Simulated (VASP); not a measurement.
# LiVO3 (Cc) in VASP: electric field gradients with r2SCAN

Aim: the electric field gradients of LiVO3 with r2SCAN.

All numbers are computed with VASP 6.6.1; they aren't measurements. Logs are shortened: lines on timing, memory, paths and dates and some standing lists are left out, and cuts for length are marked.

**1. The cell of the first run**

The structure is monoclinic, space group Cc (No. 9). Conventional cell: a = 11.183 Å, b = 9.890 Å, c = 5.689 Å, α = 90.00°, β = 120.03°, γ = 90.00°. Within 2.6 Å of Li (site symmetry 1) lie 4 O at 1.97 to 2.00 Å. Within 2.6 Å of Li (site symmetry 1) lie 4 O at 1.97 to 2.00 Å. V (site symmetry 1) has 4 O at 1.66 to 1.77 Å within 2.2 Å. V (site symmetry 1) has 4 O at 1.66 to 1.77 Å within 2.2 Å. Within 2.2 Å of O (site symmetry 1) lie 1 V at 1.67 Å and 2 Li at 2.00 Å. Within 2.2 Å of O (site symmetry 1) lie 1 V at 1.67 Å and 2 Li at 2.00 Å. Within 2.2 Å of O (site symmetry 1) lie 1 V at 1.66 Å and 2 Li at 1.97 Å. O (site symmetry 1) has 2 V at 1.77 Å within 2.4 Å.

**2. Electric field gradients, r2SCAN**

Input file POSCAR:

```
LiVO3
1.0
    5.5912602402     -4.9449367856      0.0000000000
    5.5912602402      4.9449367856      0.0000000000
   -2.8470629873      0.0000000000      4.9250441255
Li V O
4 4 12
Direct
    0.6913157000      0.3263010600      0.7589185200
    0.3263010600      0.6913157000      0.2589185200
    0.3245361100      0.6948779200      0.7596870000
    0.6948779200      0.3245361100      0.2596870000
    0.1222084200      0.3101309800      0.7172510200
    0.8962640200      0.7086950800      0.2954627200
    0.7086950800      0.8962640200      0.7954627200
    0.3101309800      0.1222084200      0.2172510200
    0.6446595300      0.1270795000      0.8884552100
    0.8913082700      0.3744092600      0.6324809400
    0.3744092600      0.8913082700      0.1324809400
    0.7481701200      0.5159947300      0.1306375100
    0.8608124700      0.8463686200      0.0876896600
    0.5159947300      0.7481701200      0.6306375100
    0.1270795000      0.6446595300      0.3884552100
    0.5027185100      0.2705169000      0.3861672900
    0.1662187500      0.1634110600      0.4182481200
    0.2705169000      0.5027185100      0.8861672900
    0.8463686200      0.8608124700      0.5876896600
    0.1634110600      0.1662187500      0.9182481200
```

Input file INCAR.step1:

```
SYSTEM = LiVO3
  PREC = Accurate
  ENCUT = 520
  ISMEAR = -1
  SIGMA = 0.02
  LREAL = Auto
  LASPH = .TRUE.
  NELM = 100
  NBANDS = 84
  GGA = PE
  ALGO = Normal
  EDIFF = 1E-4
  LWAVE = .TRUE.
  LCHARG = .FALSE.
```

Input file INCAR.step2:

```
SYSTEM = LiVO3
  PREC = Accurate
  ENCUT = 520
  EDIFF = 1E-8
  ISMEAR = -1
  SIGMA = 0.02
  LREAL = Auto
  LASPH = .TRUE.
  NELM = 100
  ALGO = Normal
  ISIF = 2
  LWAVE = .FALSE.
  LCHARG = .FALSE.
  METAGGA = R2SCAN
  LMIXTAU = .TRUE.
  LEFG = .TRUE.
  NBANDS = 84
  ISTART = 1
```

Input file KPOINTS:

```
Automatic mesh
0
G
  4 4 5
  0 0 0
```

Potentials or basis: VASP PAW PBE potentials, release 64 (Li_sv, V_sv, O).

On the command line:

```
$ cat potpaw_PBE.64/Li_sv/POTCAR potpaw_PBE.64/V_sv/POTCAR potpaw_PBE.64/O/POTCAR > POTCAR
$ cp INCAR.step1 INCAR
$ mpirun -np 1 vasp_std > vasp.out
$ cp INCAR.step2 INCAR
$ mpirun -np 1 vasp_std > vasp.out
```

OUTCAR:

```text
SYSTEM = LiVO3
   PREC = Accurate
   ENCUT = 520
   EDIFF = 1E-8
   ISMEAR = -1
   LREAL = Auto
   LASPH = .TRUE.
   NELM = 100
   ISIF = 2
   METAGGA = R2SCAN
   ISTART = 1

 ion  position               nearest neighbor table
   1  0.691  0.326  0.759-  12 1.97  16 1.97  10 2.00   9 2.00
   2  0.326  0.691  0.259-  14 1.97  18 1.97  11 2.00  15 2.00
   3  0.325  0.695  0.760-  18 1.97  14 1.97  15 2.00  11 2.00
   4  0.695  0.325  0.260-  16 1.97  12 1.97   9 2.00  10 2.00
   5  0.122  0.310  0.717-  18 1.66  10 1.67  20 1.77  17 1.77
   6  0.896  0.709  0.295-  12 1.66  15 1.67  13 1.77  19 1.77
   7  0.709  0.896  0.795-  14 1.66   9 1.67  19 1.77  13 1.77
   8  0.310  0.122  0.217-  16 1.66  11 1.67  17 1.77  20 1.77
   9  0.645  0.127  0.888-   7 1.67   4 2.00   1 2.00
  10  0.891  0.374  0.632-   5 1.67   4 2.00   1 2.00
  11  0.374  0.891  0.132-   8 1.67   3 2.00   2 2.00
  12  0.748  0.516  0.131-   6 1.66   4 1.97   1 1.97
  13  0.861  0.846  0.088-   6 1.77   7 1.77
  14  0.516  0.748  0.631-   7 1.66   3 1.97   2 1.97
  15  0.127  0.645  0.388-   6 1.67   3 2.00   2 2.00
  16  0.503  0.271  0.386-   8 1.66   4 1.97   1 1.97
  17  0.166  0.163  0.418-   8 1.77   5 1.77
  18  0.271  0.503  0.886-   5 1.66   3 1.97   2 1.97
  19  0.846  0.861  0.588-   7 1.77   6 1.77
  20  0.163  0.166  0.918-   5 1.77   8 1.77

  LATTYP: Found a base centered monoclinic cell.
 ALAT       =    11.1825204804
 B/A-ratio  =     0.8844046911
 C/A-ratio  =     0.5087176616
 COS(beta)  =    -0.5004728903

  Lattice vectors:

 A1 = (   5.5912602402,  -4.9449367856,   0.0000000000)
 A2 = (   5.5912602402,   4.9449367856,   0.0000000000)
 A3 = (  -2.8470629873,   0.0000000000,   4.9250441255)

Analysis of symmetry for initial positions (statically):
=====================================================================
 Subroutine PRICEL returns:
 Original cell was already a primitive cell.

 Routine SETGRP: Setting up the symmetry group for a
 base centered monoclinic supercell.

 Subroutine GETGRP returns: Found  2 space group operations
 (whereof  1 operations were pure point group operations)
 out of a pool of  4 trial point group operations.

The static configuration has the point symmetry C_1 .
 The point group associated with its full space group is C_1h.

Analysis of symmetry for dynamics (positions and initial velocities):
=====================================================================
 Subroutine PRICEL returns:
 Original cell was already a primitive cell.

 Routine SETGRP: Setting up the symmetry group for a
 base centered monoclinic supercell.

 Subroutine GETGRP returns: Found  2 space group operations
 (whereof  1 operations were pure point group operations)
 out of a pool of  4 trial point group operations.

The dynamic configuration has the point symmetry C_1 .
 The point group associated with its full space group is C_1h.

 Subroutine INISYM returns: Found  2 space group operations
 (whereof  1 operations are pure point group operations),
 and found     1 'primitive' translations

----------------------------------------------------------------------------------------

                                     Primitive cell

  volume of cell :     272.3395

  direct lattice vectors                    reciprocal lattice vectors
     5.591260240 -4.944936786  0.000000000     0.089425278 -0.101113527  0.051694846
     5.591260240  4.944936786  0.000000000     0.089425278  0.101113527  0.051694846
    -2.847062987  0.000000000  4.925044126     0.000000000  0.000000000  0.203043866

  length of vectors
     7.464220715  7.464220715  5.688745669     0.144544743  0.144544743  0.203043866

  position of ions in fractional coordinates (direct lattice)
     0.691315700  0.326301060  0.758918520
     0.326301060  0.691315700  0.258918520
     0.324536110  0.694877920  0.759687000
     0.694877920  0.324536110  0.259687000
     0.122208420  0.310130980  0.717251020
     0.896264020  0.708695080  0.295462720
[... 12 lines left out ...]
     0.846368620  0.860812470  0.587689660
     0.163411060  0.166218750  0.918248120
[... 78 lines left out ...]
   number of dos      NEDOS =    301   number of ions     NIONS =     20
   total plane-waves  NPLWV = 131712
   dimension x,y,z NGX =    56 NGY =   56 NGZ =   42
   dimension x,y,z NGXF=   112 NGYF=  112 NGZF=   84
   ions per type =               4   4  12
   NGX,Y,Z   is equivalent  to a cutoff of  12.47, 12.47, 12.27 a.u.
   NGXF,Y,Z  is equivalent  to a cutoff of  24.95, 24.95, 24.55 a.u.
 SYSTEM =  LiVO3
   PREC   = accura    normal or accurate (medium, high low for compatibility)
   ISTART =      1    job   : 0-new  1-cont  2-samecut
   ICHARG =      0    charge: 1-file 2-atom 10-const
   ISPIN  =      1    spin polarized calculation?
   LNONCOLLINEAR =      F non collinear calculations
   LSORBIT =      F    spin-orbit coupling
   LASPH  =      T    aspherical Exc in radial PAW
   ENCUT  =  520.0 eV  38.22 Ry    6.18 a.u.  13.88 13.88 10.58*2*pi/ulx,y,z
   NELM   =    100;   NELMIN=  2; NELMDL=  0     # of ELM steps
   EDIFF  = 0.1E-07   stopping-criterion for ELM
   LREAL  =      T    real-space projection
   EDIFFG = 0.1E-06   stopping-criterion for IOM
   NSW    =      0    number of steps for IOM
   IBRION =     -1    ionic relax: 0-MD 1-quasi-New 2-CG
   NFREE  =      0    steps in history (QN), initial steepest desc. (CG)
   ISIF   =      2    stress and relaxation
   ISYM   =      2    0-nonsym 1-usesym 2-fastsym
   POTIM  = 0.5000    time-step for ionic-motion
   TEBEG  =    0.0;   TEEND  =   0.0 temperature during run
   PSTRESS=    0.0 pullay stress
   NELECT =     136.0000    total number of electrons
   NUPDOWN=      -1.0000    fix difference up-down
   EMIN   =  10.00;   EMAX   =-10.00  energy-range for DOS
   EFERMI =   0.00;   METHOD = LEGACY
   ISMEAR =    -1;   SIGMA  =   0.02  broadening in eV -4-tet -1-fermi 0-gaus
   EFERMI_NEDOS =   21; number of points for ismear=-14 and -15
   IALGO  =     38    algorithm
   IMIX   =      4    mixing-type and parameters
     AMIX     =   0.40;   BMIX     =  1.00
     AMIX_MAG =   1.60;   BMIX_MAG =  1.00
  volume/ion in A,a.u.               =      13.62        91.89
  Fermi-wavevector in a.u.,A,eV,Ry     =   1.298826  2.454425 22.952331  1.686949
  Thomas-Fermi vector in A             =   2.430129
   LORBIT       =      0    0 simple, 1 ext, 2 COOP (PROOUT), +10 PAW based schemes
   METAGGA = R2SCAN    functional components
   LHFCALC =     F    Hartree Fock is set to
   AEXX    =    0.0000 exact exchange contribution
   IVDW    =     0    specifies the selected vdW correction
   LEPSILON=     F    determine dielectric tensor
   LRPA    =     F    only Hartree local field effects (RPA)
 non-spin polarized calculation
  energy-cutoff  :      520.00
  volume of cell :      272.34
 maximum number of plane-waves:      7366
   NGX = 27   NGY = 27   NGZ = 21

 number of electron     136.0000000 magnetization

 Free energy of the ion-electron system (eV)
  ---------------------------------------------------
  ext. energy  EPLUGINS =         0.00000000
  ---------------------------------------------------
  free energy    TOTEN  =      -188.46122864 eV

  energy without entropy =     -188.46122864  energy(sigma->0) =     -188.46122864

 E-fermi :  -0.1914     XC(G=0):  -9.3861

 val. band max:       -0.6955544821   @ k =   0.5000   0.2500   0.2000
 cond. band min:       2.5096763687   @ k =   0.5000   0.5000   0.0000
 fundamental gap:      3.2052308509
 Fermi energy:        -0.1914288634

 k-point     1 :       0.0000    0.0000    0.0000
  band No.  band energies     occupation
      1     -66.8420      2.00000
      2     -66.8411      2.00000
      3     -66.8368      2.00000
      4     -66.8361      2.00000
      5     -44.2723      2.00000
      6     -44.2721      2.00000
[... 1981 lines left out ...]
     79       4.3185      0.00000
     80       4.3961      0.00000

 [... further k-points ...]

 [bands above 80 left out]

------------------------ aborting loop because EDIFF is reached ----------------------------------------

  FORCE on cell =-STRESS in cart. coord.  units (eV):
  Direction    XX          YY          ZZ          XY          YZ          ZX
  --------------------------------------------------------------------------------------
  -------------------------------------------------------------------------------------
  Total       -1.3901627     -1.2862866     -0.8179851      0.0000000      0.0000000     -0.4298721
  in kB       -8.1783490     -7.5672443     -4.8122195      0.0000000      0.0000000     -2.5289446
  external PRESSURE =      -6.8526043 kB  Pullay stress =       0.0000000 kB

 VOLUME and BASIS-vectors are now :
 -----------------------------------------------------------------------------
  energy-cutoff  :      520.00
  volume of cell :      272.34
      direct lattice vectors                 reciprocal lattice vectors
     5.591260240 -4.944936786  0.000000000     0.089425278 -0.101113527  0.051694846
     5.591260240  4.944936786  0.000000000     0.089425278  0.101113527  0.051694846
    -2.847062987  0.000000000  4.925044126     0.000000000  0.000000000  0.203043866

 POSITION                                       TOTAL-FORCE (eV/Angst)
 -----------------------------------------------------------------------------------
      3.52907     -1.80497      3.73771        -0.000283      0.002082     -0.006590
      4.95260      1.80497      1.27519        -0.000283     -0.002082     -0.006590
      3.53693      1.83132      3.74149         0.014314     -0.001227     -0.007806
      4.96046     -1.83132      1.27897         0.014314      0.001227     -0.007806
      0.37526      0.92927      3.53249         0.051768      0.138945      0.048659
      8.13254     -0.92752      1.45517        -0.057458     -0.136864     -0.033176
[... 12 lines left out ...]
      7.87210      0.07142      2.89440        -0.043926     -0.003947     -0.032113
     -0.77126      0.01388      4.52241         0.048981     -0.003550      0.043216
 -----------------------------------------------------------------------------------
    total drift:                                0.012076      0.000000     -0.026327

  FREE ENERGIE OF THE ION-ELECTRON SYSTEM (eV)
  ---------------------------------------------------
  free  energy   TOTEN  =      -188.4612286391 eV

  energy  without entropy=     -188.4612286391  energy(sigma->0) =     -188.46122864

 Electric field gradients (V/A^2)
---------------------------------------------------------------------
 ion       V_xx      V_yy      V_zz      V_xy      V_xz      V_yz
---------------------------------------------------------------------
   1      -0.331     0.869    -0.539     0.001     0.117     0.000
   2      -0.331     0.869    -0.539    -0.001     0.117    -0.000
   3      -0.397     0.884    -0.487     0.002     0.115    -0.007
   4      -0.397     0.884    -0.487    -0.002     0.115     0.007
   5     -11.005    -5.577    16.583    12.119   -26.807     7.312
   6     -12.517    -5.224    17.741    11.870   -25.683     7.994
[... 12 lines left out ...]
  19     -14.654    10.149     4.505   -10.828   -19.915    21.300
  20     -15.625    10.143     5.483    11.671   -19.140   -20.937
---------------------------------------------------------------------

 Electric field gradients after diagonalization (V/A^2)
 (convention: |V_zz| > |V_xx| > |V_yy|)
----------------------------------------------------------------------
 ion       V_xx      V_yy      V_zz     asymmetry (V_yy - V_xx)/ V_zz
----------------------------------------------------------------------
   1      -0.591    -0.278     0.869       0.359
   2      -0.591    -0.278     0.869       0.359
   3      -0.566    -0.319     0.884       0.279
   4      -0.566    -0.319     0.884       0.279
   5      32.936     1.391   -34.327       0.919
   6      32.452     1.772   -34.224       0.896
[... 12 lines left out ...]
  19     -27.364   -10.296    37.660       0.453
  20     -26.943   -10.715    37.659       0.431
----------------------------------------------------------------------

           NMR quadrupolar parameters

 Cq : quadrupolar parameter    Cq=e*Q*V_zz/h
 eta: asymmetry parameters     (V_yy - V_xx)/ V_zz
 Q  : nuclear electric quadrupole moment in mb (millibarn)
----------------------------------------------------------------------
 ion       Cq(MHz)       eta       Q (mb)
----------------------------------------------------------------------
   1       0.002       0.359       1.000
   2       0.002       0.359       1.000
   3       0.002       0.279       1.000
   4       0.002       0.279       1.000
   5      -0.083       0.919       1.000
   6      -0.083       0.896       1.000
[... 12 lines left out ...]
  19       0.091       0.453       1.000
  20       0.091       0.431       1.000
----------------------------------------------------------------------
```

It took 75 min on 1 thread of Intel Xeon Platinum 8559C (Emerald Rapids), shared host; peak memory 0.6 GiB.

What came out:

* Free energy: -188.4612 eV
* Largest force: 0.247 eV/Å
* Band gap on the k mesh: 3.21 eV (least direct gap 3.25 eV)
* Largest electric field gradient by atom: Li +0.9; V -34.3, -34.2 (each value once); O -24.1, -24.2, -26.5, +37.7, -26.6 (each value once) V/Å²

Forces in eV/Å, atoms in the order of the input:
```
Li   0.000  0.002 -0.007
Li   0.000 -0.002 -0.007
Li   0.014 -0.001 -0.008
Li   0.014  0.001 -0.008
V    0.052  0.139  0.049
V   -0.057 -0.137 -0.033
V   -0.057  0.137 -0.033
V    0.052 -0.139  0.049
O   -0.095 -0.205 -0.073
O    0.095 -0.204  0.065
O    0.095  0.204  0.065
O    0.198  0.037  0.119
O   -0.044  0.004 -0.032
O    0.198 -0.037  0.119
O   -0.095  0.205 -0.073
O   -0.211  0.039 -0.122
O    0.049  0.004  0.043
O   -0.211 -0.039 -0.122
O   -0.044 -0.004 -0.032
O    0.049 -0.004  0.043
```

Levels at points of the mesh, in eV from the valence-band top:
| k point | band 66 | band 67 | band 68 | band 69 | band 70 | band 71 |
| --- | --- | --- | --- | --- | --- | --- |
| (0.00, 0.00, 0.00) | -0.34 | -0.20 | -0.07 | 3.23 | 3.36 | 3.81 |
| (0.50, 0.00, 0.00) | -0.30 | -0.27 | -0.18 | 3.26 | 3.29 | 3.84 |
| (0.50, 0.50, 0.00) | -0.32 | -0.16 | -0.04 | 3.21 | 3.23 | 3.81 |

Electric field gradients, principal values (V/Å²):
```tsv
atom	least	middle	greatest (by size)
1 Li	-0.278	-0.591	0.869
2 Li	-0.278	-0.591	0.869
3 Li	-0.319	-0.566	0.884
4 Li	-0.319	-0.566	0.884
5 V	1.391	32.936	-34.327
6 V	1.772	32.452	-34.224
7 V	1.772	32.452	-34.224
8 V	1.391	32.936	-34.327
9 O	11.452	12.651	-24.103
10 O	11.676	12.496	-24.172
11 O	11.676	12.496	-24.172
12 O	11.868	14.639	-26.507
13 O	-10.296	-27.364	37.660
14 O	11.868	14.639	-26.507
15 O	11.452	12.651	-24.103
16 O	11.881	14.676	-26.558
17 O	-10.715	-26.943	37.659
18 O	11.881	14.676	-26.558
19 O	-10.296	-27.364	37.660
20 O	-10.715	-26.943	37.659
```

Caveat: the cutoff is under 1.25 times the usual one of these potentials, so pressure, stress and relaxed cells hold a basis-set (Pulay) error; without QUAD_EFG the Cq values of the log hold for a quadrupole moment of 1 mb, not for the nuclei; the PAW data sets were made with another functional, which shifts forces and pressure a little.
